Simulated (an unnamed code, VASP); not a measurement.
# Cross-check of MoSeS between VASP and the unnamed code, part 2 of 2

Aim: how closely do two programs agree when they are given the same cell, functional and k mesh? Of the first pair: The structure shown is the start of the unnamed-code relaxation below; VASP solves that cell, so the two are compared at the walk's first step.

VASP 6.6.1 and the unnamed code.

So far: The starting structure; the unnamed code: relaxation, PBE; VASP: single point, PBE, start cell, pair 1.

## 3. VASP: single point, PBE, start cell, pair 1 (continued)

Level of this step: PBE, no spin polarisation; plane waves and PAW (Mo_sv, Se, S) (VASP).

Numbers of over 12 decimals in the logs are rounded to 6 here.

From OUTCAR (step 3):

```text
ion  position               nearest neighbor table
   1  0.000  0.000  0.316-   3 2.37   3 2.37   3 2.37   2 2.48   2 2.48   2 2.48
   2  0.333  0.667  0.372-   1 2.48   1 2.48   1 2.48
   3  0.333  0.667  0.267-   1 2.37   1 2.37   1 2.37

  LATTYP: Found a hexagonal cell.
 ALAT       =     3.1876830000
 C/A-ratio  =     9.4511191985

 Subroutine GETGRP returns: Found  6 space group operations
 (whereof  6 operations were pure point group operations)

The static configuration has the point symmetry C_3v.

 Found     14 irreducible k-points:

   k-points           NKPTS =     14   k-points in BZ     NKDIM =     14   number of bands    NBANDS=     19

   dimension x,y,z NGX =    24 NGY =   24 NGZ =  200
   dimension x,y,z NGXF=    48 NGYF=   48 NGZF=  400

   ENCUT  =  400.0 eV  29.40 Ry    5.42 a.u.   5.20  5.20 49.13*2*pi/ulx,y,z

   NELECT =      26.0000    total number of electrons

 k-points in reciprocal lattice and weights: Automatic mesh
   0.00000000  0.00000000  0.00000000       0.010
   0.10000000 -0.00000000  0.00000000       0.060
   0.20000000 -0.00000000  0.00000000       0.060
   0.30000000 -0.00000000  0.00000000       0.060
   0.40000000 -0.00000000  0.00000000       0.060
   0.50000000 -0.00000000  0.00000000       0.030
   0.10000000  0.10000000  0.00000000       0.060
   0.20000000  0.10000000  0.00000000       0.120
   0.30000000  0.10000000  0.00000000       0.120
[...]
0.40000000  0.20000000  0.00000000       0.060
   0.30000000  0.30000000  0.00000000       0.060

 dipolmoment           0.000000      0.000000     -0.034943 electrons x Angstroem

 average (electrostatic) potential at core
       1 -84.4924       2 -61.1683       3 -94.3011

 E-fermi :  -2.1773

 k-point     1 :       0.0000    0.0000    0.0000
  band No.  band energies     occupation
    ...
      9      -5.6734      2.00000
     10      -5.0080      2.00000
     11      -4.3189      2.00000
     12      -4.3189      2.00000
     13      -3.0739      2.00000
     14      -0.0428      0.00000
     15      -0.0428      0.00000
     16       0.3883      0.00000
     17       0.3883      0.00000
     18       1.7294      0.00000
    ...

 k-point     2 :       0.1000   -0.0000    0.0000
  band No.  band energies     occupation
    ...
      9      -5.5504      2.00000
     10      -5.3870      2.00000
     11      -4.5194      2.00000
     12      -4.1504      2.00000
     13      -3.1263      2.00000
     14      -0.2976      0.00000
     15      -0.1601      0.00000
     16       0.0722      0.00000
     17       0.3099      0.00000
     18       1.9694      0.00000
    ...

 k-point     3 :       0.2000   -0.0000    0.0000
  band No.  band energies     occupation
    ...
      9      -6.1486      2.00000
     10      -5.4287      2.00000
     11      -4.7227      2.00000
     12      -4.2595      2.00000
     13      -3.4674      2.00000
     14      -0.8997      0.00000
     15      -0.3124      0.00000
     16      -0.2305      0.00000
     17       0.7563      0.00000
     18       2.5448      0.00000
    ...

  Total        2.8955800      2.8955790      3.2860356     -0.0000005      0.0000000      0.0000000
  in kB       17.4987477     17.4987419     19.8583732     -0.0000032      0.0000000      0.0000000
  external PRESSURE =      18.2852876 kB  Pullay stress =       0.0000000 kB

  energy-cutoff  :      400.00
  volume of cell :      265.12
      direct lattice vectors                 reciprocal lattice vectors
     3.187683000  0.000000000  0.000000000     0.313707480  0.181119185  0.000000000
    -1.593842000  2.760614000  0.000000000     0.000000000  0.362238256  0.000000000
     0.000000000  0.000000000 30.127172000     0.000000000  0.000000000  0.033192628

 POSITION                                       TOTAL-FORCE (eV/Angst)
 -----------------------------------------------------------------------------------
      0.00000      0.00000      9.52770         0.000000      0.000000     -0.136057
     -0.00000      1.84041     11.19357        -0.000000     -0.000000      1.142659
     -0.00000      1.84041      8.02999        -0.000000     -0.000000     -1.006602
 -----------------------------------------------------------------------------------
    total drift:                               -0.000260     -0.000538     -0.000117

  FREE ENERGIE OF THE ION-ELECTRON SYSTEM (eV)
  ---------------------------------------------------
  free  energy   TOTEN  =       -20.7951269451 eV

  energy  without entropy=      -20.7951269425  energy(sigma->0) =      -20.79512694

 vacuum level on the upper side and lower side of the slab         2.222         2.941

 total charge
# of ion       s       p       d       tot
------------------------------------------
    1        2.296   6.225   4.027  12.548
    2        1.480   2.366   0.073   3.920
    3        1.361   2.361   0.000   3.722
--------------------------------------------------
tot          5.137  10.953   4.100  20.190

[... 3 further parts left out ...]
```

This run has no spin polarisation, so a moment on Mo, if there is one, isn't seen.

## 4. Side by side

Known differences besides the potentials themselves: the unnamed code cuts the interaction across the vacuum, VASP repeats the sheet with a dipole correction (LDIPOL); the data sets hold 36 valence electrons in the unnamed code (on its default PAW (the set named soft_2) files) and 26 in VASP; the cutoff is 420 eV in the unnamed code and 400 eV in VASP. Total energies have different zeros and are not compared.

Forces (eV/Å; atoms numbered as in POSCAR):

```
atom       unnamed x, y, z          VASP x, y, z
 Mo1  0.000, 0.000, -0.081  0.000, 0.000, -0.136
 Se2   0.000, 0.000, 1.098   0.000, 0.000, 1.143
  S3  0.000, 0.000, -1.017  0.000, 0.000, -1.007
```

The forces differ by 24 meV/Å r.m.s., which is 4.7 % of the r.m.s. force of 0.510 eV/Å (both taken over all components). Where the cell holds vacuum, a pressure given here is an average over it and none of the material.

## 5. The unnamed code: relaxation, PBE

This run makes the geometry at which the two programs are then compared.

The structure compared here is the end of the unnamed-code relaxation.

This is the run of step 2 again, met here at its other cell.

## 6. VASP: single point, PBE, relaxed cell, pair 2

The same cell, functional, mesh and smearing now go to VASP, with its own data sets.

File INCAR:

```
SYSTEM = MoSeS
PREC = Accurate
ENCUT = 400
EDIFF = 1E-06
NELM = 120
ISMEAR = -1
SIGMA = 0.05
LREAL = .FALSE.
ALGO = Normal
GGA = PE
NBANDS = 19
LASPH = .TRUE.
LORBIT = 11
LWAVE = .FALSE.
LCHARG = .FALSE.
ISIF = 2
LDIPOL = .TRUE.
IDIPOL = 3
DIPOL = 0.5 0.5 0.318
LVHAR = .TRUE.
GGA_COMPAT = .FALSE.
EFERMI = MIDGAP
NELMDL = -8
KPAR = 2
```

File POSCAR:

```
MoSeS
1.0
    3.2505637902      0.0000000000      0.0000000000
   -1.6252818951      2.8150708189      0.0000000000
    0.0000000000      0.0000000000     30.1271724593
Mo Se S
1 1 1
Direct
    0.0000000000      0.0000000000      0.3161618416
    0.3333333333      0.6666666667      0.3727228367
    0.3333333333      0.6666666667      0.2654451756
```

File KPOINTS:

```
Automatic mesh
0
Gamma
10 10 1
0 0 0
```

The projector-augmented-wave data sets are Mo_sv, Se and S (PBE family, release 64).

Launch:

```sh
$ mpirun -np 2 vasp_std
```

The log of the run:

```text
[... set-up lines as in an earlier step ...]
 entering main loop
       N       E                     dE             d eps       ncg     rms          rms(c)
DAV:   1     0.129589701544E+03    0.12959E+03   -0.11571E+04   756   0.826E+02
DAV:   2    -0.113205750089E+02   -0.14091E+03   -0.13742E+03   787   0.192E+02
DAV:   3    -0.220613842633E+02   -0.10741E+02   -0.10692E+02   726   0.498E+01
DAV:   4    -0.221913838729E+02   -0.13000E+00   -0.12964E+00   689   0.588E+00
[...]
DAV:  25    -0.208904919178E+02   -0.24536E-05   -0.37418E-08   400   0.678E-04    0.237E-04
DAV:  26    -0.208904946237E+02   -0.27059E-05   -0.80312E-08   459   0.647E-04    0.159E-04
DAV:  27    -0.208904953290E+02   -0.70527E-06   -0.67685E-09   356   0.300E-04
   1 F= -.20890495E+02 E0= -.20890495E+02  d E =-.990185E-08
```

From OUTCAR (step 6):

```text
  Total       -0.0539283     -0.0539283     -0.0558293      0.0000000     -0.0000000      0.0000000
  in kB       -0.3134158     -0.3134158     -0.3244638      0.0000000     -0.0000000      0.0000000
  external PRESSURE =      -0.3170985 kB  Pullay stress =       0.0000000 kB

 POSITION                                       TOTAL-FORCE (eV/Angst)
 -----------------------------------------------------------------------------------
      0.00000      0.00000      9.52506        -0.000000     -0.000000     -0.038350
     -0.00000      1.87671     11.22909         0.000000      0.000000      0.039136
     -0.00000      1.87671      7.99711         0.000000     -0.000000     -0.000786
 -----------------------------------------------------------------------------------
    total drift:                                0.000000     -0.000000     -0.000108

  FREE ENERGIE OF THE ION-ELECTRON SYSTEM (eV)
  ---------------------------------------------------
  free  energy   TOTEN  =       -20.8904953290 eV

  energy  without entropy=      -20.8904953191  energy(sigma->0) =      -20.89049532

[... 1 part as in an earlier step ...]

[... 2 further parts left out ...]
[key lines of the parts left out:]
E-fermi :  -2.3260
```

## 7. Side by side

What differs besides the data sets and the points named for the pairs above, as far as they apply: the data sets hold 36 valence electrons in the unnamed code (on its default PAW (the set named soft_2) files) and 26 in VASP. Total energies have different zeros and are not compared.

The two programs side by side:

```
              quantity  unnamed  VASP  difference
gap on the k mesh (eV)   1.675  1.683      -0.008
```

The largest component of a force difference here is 41 meV/Å. A gap on the mesh is an upper bound, since the band edges may lie between its points. Where the cell holds vacuum, a pressure given here is an average over it and none of the material.

## 8. Summary of results

| Property | Result |
| --- | --- |
| r.m.s. force difference (single point, PBE, start cell, pair 1) | 4.7 % of the r.m.s. force |
| r.m.s. force difference (single point, PBE, relaxed cell, pair 2) | 18 meV/Å |

In words: The r.m.s. force difference is 4.7 % of the r.m.s. force (single point, PBE, start cell, pair 1), beyond the 3 % picked in this series as the mark of a large difference. The data sets hold unlike numbers of valence electrons (36 in the unnamed code and 26 in VASP), so part of the differences may come from the potentials. What causes the difference of the single point, PBE, start cell, pair 1 pair stays open here. What causes the difference of the single point, PBE, relaxed cell, pair 2 pair stays open here. How closely two codes agree says nothing of how well the functional describes the real material.

[Lines on the potential files, build, host, timing and source positions are cut from VASP's logs without a mark.]

[Logs are printed without paths, hosts, clocks, repeated set-up lines and the standing remarks that a program may print on its own settings, such as how far it seeks lower states.]

[Hosts, paths, dates, database ids (printed as entryN), source tags and the programs' standing remarks are cut or masked in the printed files.]

[VASP runs that did not converge can be left out without a line of their own.]
